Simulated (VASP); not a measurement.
# TiRh (Pm-3m) in VASP: notebook

Runs on TiRh. Level: PBEsol+D3(BJ). Tasks: single point.

Program: VASP 6.6.1. These are calculated values, not measurements. Logs are shortened: lines on timing, memory, paths and dates and some standing lists are left out, and cuts for length are marked.

**1. The cell of the first run**

It takes space group Pm-3m (No. 221, cubic). The conventional cell has a = 3.115 Å, b = 3.115 Å, c = 3.115 Å, α = 90.00°, β = 90.00°, γ = 90.00°. Ti (site symmetry m-3m) has 8 Rh at 2.70 Å and 6 Ti at 3.12 Å within 3.6 Å. Rh (site symmetry m-3m) has 8 Ti at 2.70 Å and 6 Rh at 3.12 Å within 3.6 Å.

**2. Single point, PBEsol+D3(BJ)**

File INCAR:

```
SYSTEM = TiRh
  PREC = Accurate
  ENCUT = 520
  EDIFF = 1E-7
  ISMEAR = 1
  SIGMA = 0.05
  LREAL = .False.
  LASPH = .True.
  NELM = 80
  ALGO = Normal
  ISIF = 2
  LWAVE = .False.
  LCHARG = .False.
  GGA = PS
  IVDW = 12
  NBANDS = 20
```

File KPOINTS:

```
Automatic mesh
0
Gamma
  10 10 10
  0 0 0
```

File POSCAR:

```
TiRh
1.0
    3.1152020000      0.0000000000      0.0000000000
    0.0000000000      3.1152020000      0.0000000000
    0.0000000000      0.0000000000      3.1152020000
Ti Rh
1 1
Direct
    0.5000000000      0.5000000000      0.5000000000
    0.0000000000      0.0000000000      0.0000000000
```

Potentials or basis: VASP PAW PBE potentials, release 64 (Ti_sv, Rh_pv).

The run is started by

```
cat potpaw_PBE.64/Ti_sv/POTCAR potpaw_PBE.64/Rh_pv/POTCAR > POTCAR
mpirun -np 1 vasp_std > vasp.out
```

OUTCAR:

```text
SYSTEM = TiRh
   PREC = Accurate
   ENCUT = 520
   EDIFF = 1E-7
   ISMEAR = 1
   LREAL = .False.
   LASPH = .True.
   NELM = 80
   ISIF = 2
   GGA = PS
   IVDW = 12
 IVDW          = 12

 ion  position               nearest neighbor table
   1  0.500  0.500  0.500-   2 2.70   2 2.70   2 2.70   2 2.70   2 2.70   2 2.70   2 2.70   2 2.70

   2  0.000  0.000  0.000-   1 2.70   1 2.70   1 2.70   1 2.70   1 2.70   1 2.70   1 2.70   1 2.70

  LATTYP: Found a simple cubic cell.
 ALAT       =     3.1152020000

  Lattice vectors:

 A1 = (   3.1152020000,   0.0000000000,   0.0000000000)
 A2 = (   0.0000000000,   3.1152020000,   0.0000000000)
 A3 = (   0.0000000000,   0.0000000000,   3.1152020000)

Analysis of symmetry for initial positions (statically):
=====================================================================
 Subroutine PRICEL returns:
 Original cell was already a primitive cell.

 Routine SETGRP: Setting up the symmetry group for a
 simple cubic supercell.

 Subroutine GETGRP returns: Found 48 space group operations
 (whereof 48 operations were pure point group operations)
 out of a pool of 48 trial point group operations.

The static configuration has the point symmetry O_h .

Analysis of symmetry for dynamics (positions and initial velocities):
=====================================================================
 Subroutine PRICEL returns:
 Original cell was already a primitive cell.

 Routine SETGRP: Setting up the symmetry group for a
 simple cubic supercell.

 Subroutine GETGRP returns: Found 48 space group operations
 (whereof 48 operations were pure point group operations)
 out of a pool of 48 trial point group operations.

The dynamic configuration has the point symmetry O_h .

 Subroutine INISYM returns: Found 48 space group operations
 (whereof 48 operations are pure point group operations),
 and found     1 'primitive' translations

----------------------------------------------------------------------------------------

                                     Primitive cell

  volume of cell :      30.2314

  direct lattice vectors                    reciprocal lattice vectors
     3.115202000  0.000000000  0.000000000     0.321006471  0.000000000  0.000000000
     0.000000000  3.115202000  0.000000000     0.000000000  0.321006471  0.000000000
     0.000000000  0.000000000  3.115202000     0.000000000  0.000000000  0.321006471

  length of vectors
     3.115202000  3.115202000  3.115202000     0.321006471  0.321006471  0.321006471

[... 79 lines left out ...]
   NELM   =     80;   NELMIN=  2; NELMDL= -5     # of ELM steps
   EDIFF  = 0.1E-06   stopping-criterion for ELM
   LREAL  =      F    real-space projection
   EDIFFG = 0.1E-05   stopping-criterion for IOM
   NSW    =      0    number of steps for IOM
   IBRION =     -1    ionic relax: 0-MD 1-quasi-New 2-CG
   NFREE  =      0    steps in history (QN), initial steepest desc. (CG)
   ISIF   =      2    stress and relaxation
   ISYM   =      2    0-nonsym 1-usesym 2-fastsym
   POTIM  = 0.5000    time-step for ionic-motion
   TEBEG  =    0.0;   TEEND  =   0.0 temperature during run
   PSTRESS=    0.0 pullay stress
   NELECT =      27.0000    total number of electrons
   NUPDOWN=      -1.0000    fix difference up-down
   EMIN   =  10.00;   EMAX   =-10.00  energy-range for DOS
   EFERMI =   0.00;   METHOD = LEGACY
   ISMEAR =     1;   SIGMA  =   0.05  broadening in eV -4-tet -1-fermi 0-gaus
   EFERMI_NEDOS =   21; number of points for ismear=-14 and -15
   IALGO  =     38    algorithm
   IMIX   =      4    mixing-type and parameters
     AMIX     =   0.40;   BMIX     =  1.00
     AMIX_MAG =   1.60;   BMIX_MAG =  1.00
  volume/ion in A,a.u.               =      15.12       102.01
  Fermi-wavevector in a.u.,A,eV,Ry     =   1.576558  2.979262 33.817746  2.485534
  Thomas-Fermi vector in A             =   2.677373
   LORBIT       =      0    0 simple, 1 ext, 2 COOP (PROOUT), +10 PAW based schemes
   GGA     = PS    functional components
   LHFCALC =     F    Hartree Fock is set to
   AEXX    =    0.0000 exact exchange contribution
   IVDW    =    12    specifies the selected vdW correction
   LEPSILON=     F    determine dielectric tensor
   LRPA    =     F    only Hartree local field effects (RPA)
 non-spin polarized calculation
 Methfessel and Paxton  Order N= 1 SIGMA  =   0.05
  energy-cutoff  :      520.00
  volume of cell :       30.23
 maximum number of plane-waves:       840
 NGX is ok and might be reduce to    24
   NGX = 11   NGY = 11   NGZ = 11

 number of electron      27.0000005 magnetization

 Free energy of the ion-electron system (eV)
  ---------------------------------------------------
  ext. energy  EPLUGINS =         0.00000000
  ---------------------------------------------------
  free energy    TOTEN  =       -17.89099364 eV

  energy without entropy =      -17.89149551  energy(sigma->0) =      -17.89116093

 E-fermi :  10.5524     XC(G=0): -12.9671

 val. band max:       10.5227729659   @ k =   0.5000   0.4000   0.3000
 cond. band min:      10.5546461039   @ k =   0.5000   0.2000   0.1000
 fundamental gap:      0.0318731380
 Fermi energy:        10.5524184517

 k-point     1 :       0.0000    0.0000    0.0000
  band No.  band energies     occupation
      1     -46.8665      2.00000
      2     -36.1661      2.00000
      3     -36.1661      2.00000
      4     -36.1661      2.00000
      5     -23.0953      2.00000
      6     -23.0953      2.00000
[... 541 lines left out ...]
     19      15.4945      0.00000
     20      21.5019      0.00000

 [... further k-points ...]

------------------------ aborting loop because EDIFF is reached ----------------------------------------

 Edisp (eV)   -1.23314

 E8    (eV) :    -0.8480

  FORCE on cell =-STRESS in cart. coord.  units (eV):
  Direction    XX          YY          ZZ          XY          YZ          ZX
  --------------------------------------------------------------------------------------
  -------------------------------------------------------------------------------------
  Total      -2.77790    -2.77790    -2.77790     0.00000     0.00000     0.00000
  in kB    -147.22035  -147.22035  -147.22035     0.00000     0.00000     0.00000
  external pressure =     -147.22 kB  Pullay stress =        0.00 kB

 VOLUME and BASIS-vectors are now :
 -----------------------------------------------------------------------------
  energy-cutoff  :      520.00
  volume of cell :       30.23
      direct lattice vectors                 reciprocal lattice vectors
     3.115202000  0.000000000  0.000000000     0.321006471  0.000000000  0.000000000
     0.000000000  3.115202000  0.000000000     0.000000000  0.321006471  0.000000000
     0.000000000  0.000000000  3.115202000     0.000000000  0.000000000  0.321006471

 POSITION                                       TOTAL-FORCE (eV/Angst)
 -----------------------------------------------------------------------------------
      1.55760      1.55760      1.55760         0.000000      0.000000      0.000000
      0.00000      0.00000      0.00000         0.000000      0.000000      0.000000
 -----------------------------------------------------------------------------------
    total drift:                                0.000000      0.000000     -0.000000

  FREE ENERGIE OF THE ION-ELECTRON SYSTEM (eV)
  ---------------------------------------------------
  free  energy   TOTEN  =       -19.1241299261 eV

  energy  without entropy=      -19.1246317905  energy(sigma->0) =      -19.12429721
```

OSZICAR:

```text
N       E                     dE             d eps       ncg     rms          rms(c)
DAV:   1     0.301364327395E+03    0.30136E+03   -0.15119E+04  2240   0.159E+03
DAV:   2    -0.957408420012E+00   -0.30232E+03   -0.29407E+03  2352   0.475E+02
DAV:   3    -0.196495099758E+02   -0.18692E+02   -0.18376E+02  3724   0.109E+02
DAV:   4    -0.203553602691E+02   -0.70585E+00   -0.70303E+00  2740   0.162E+01
DAV:   5    -0.203744406924E+02   -0.19080E-01   -0.19079E-01  2960   0.227E+00    0.125E+01
DAV:   6    -0.192439330949E+02    0.11305E+01   -0.14501E+01  2336   0.321E+01    0.127E+01
DAV:   7    -0.182575444661E+02    0.98639E+00   -0.14615E+01  2576   0.248E+01    0.449E+00
DAV:   8    -0.178900579956E+02    0.36749E+00   -0.11014E+00  2568   0.858E+00    0.115E+00
DAV:   9    -0.179026009516E+02   -0.12543E-01   -0.18213E-01  3084   0.269E+00    0.113E+00
DAV:  10    -0.178910598616E+02    0.11541E-01   -0.65122E-02  2556   0.192E+00    0.111E-01
DAV:  11    -0.178911709679E+02   -0.11111E-03   -0.10404E-03  2628   0.295E-01    0.131E-01
DAV:  12    -0.178909999638E+02    0.17100E-03   -0.67053E-04  2548   0.163E-01    0.234E-02
DAV:  13    -0.178909936400E+02    0.63238E-05   -0.40230E-05  2820   0.384E-02    0.588E-03
DAV:  14    -0.178909938602E+02   -0.22023E-06   -0.14697E-06  2852   0.987E-03    0.297E-03
DAV:  15    -0.178909936479E+02    0.21236E-06   -0.69454E-07  2480   0.771E-03    0.853E-04
DAV:  16    -0.178909936437E+02    0.41809E-08   -0.34368E-08  1328   0.167E-03
   1 F= -.19124130E+02 E0= -.19124297E+02  d E =0.501864E-03
```

It took 22 s on 1 thread of Intel Xeon 8259CL, shared host; peak memory 0.17 GiB.

Results:

- Free energy: -19.1241 eV
- Pressure: -14.7 GPa
- Dispersion energy per atom: -0.617 eV

Levels at points of the mesh, in eV from the Fermi level:
```
           k point  band 10  band 11  band 12  band 13  band 14  band 15  band 16  band 17
(0.00, 0.00, 0.00)    -5.15    -2.34    -2.34    -2.34     0.74     0.74     2.39     2.39
(0.50, 0.00, 0.00)    -3.60    -2.63    -2.63    -1.69    -1.15     0.24     0.24     0.48
(0.50, 0.50, 0.00)    -3.62    -3.62    -0.84    -0.08     0.63     0.63     1.13     2.27
(0.50, 0.50, 0.50)    -4.01    -1.84    -1.84    -1.84    -0.78    -0.78     2.34     2.34
```

Caveat: three body term missing; the PAW data sets were made with another functional, which shifts forces and pressure a little; pairwise dispersion overbinds metals, which lowers pressure and volume.

**3. Single point, PBEsol+D3(BJ)**

File INCAR:

```
PREC = Accurate
ENCUT = 520
EDIFF = 1E-7
ISMEAR = 1
SIGMA = 0.05
LREAL = False
LASPH = True
NELM = 60
ALGO = Normal
ISIF = 2
LWAVE = False
LCHARG = True
GGA = PS
IVDW = 12
LELF = True
LVHAR = True
NBANDS = 20
```

File KPOINTS:

```
regular mesh
0
Gamma
  10 10 10
```

POSCAR is that of step 2.

Potentials or basis: VASP PAW PBE potentials, release 64 (Ti_sv, Rh_pv).

The run is started by

```
cat potpaw_PBE.64/Ti_sv/POTCAR potpaw_PBE.64/Rh_pv/POTCAR > POTCAR
mpirun -np 1 vasp_std > vasp.out
```

It took 25 s on 1 thread of Intel Xeon 8259CL, shared host; peak memory 0.17 GiB.

It converged, with:

```yaml
Free_energy: -19.1241 eV
Pressure: -14.7 GPa
Dispersion_energy_per_atom: -0.617 eV
```

Levels at points of the mesh, in eV from the Fermi level:
```csv
k point,band 10,band 11,band 12,band 13,band 14,band 15,band 16,band 17
"(0.00, 0.00, 0.00)",-5.15,-2.34,-2.34,-2.34,0.74,0.74,2.39,2.39
"(0.50, 0.00, 0.00)",-3.60,-2.63,-2.63,-1.69,-1.15,0.24,0.24,0.48
"(0.50, 0.50, 0.00)",-3.62,-3.62,-0.84,-0.08,0.63,0.63,1.13,2.27
"(0.50, 0.50, 0.50)",-4.01,-1.84,-1.84,-1.84,-0.78,-0.78,2.34,2.34
```

Caveat: three body term missing; the PAW data sets were made with another functional, which shifts forces and pressure a little; pairwise dispersion overbinds metals, which lowers pressure and volume.
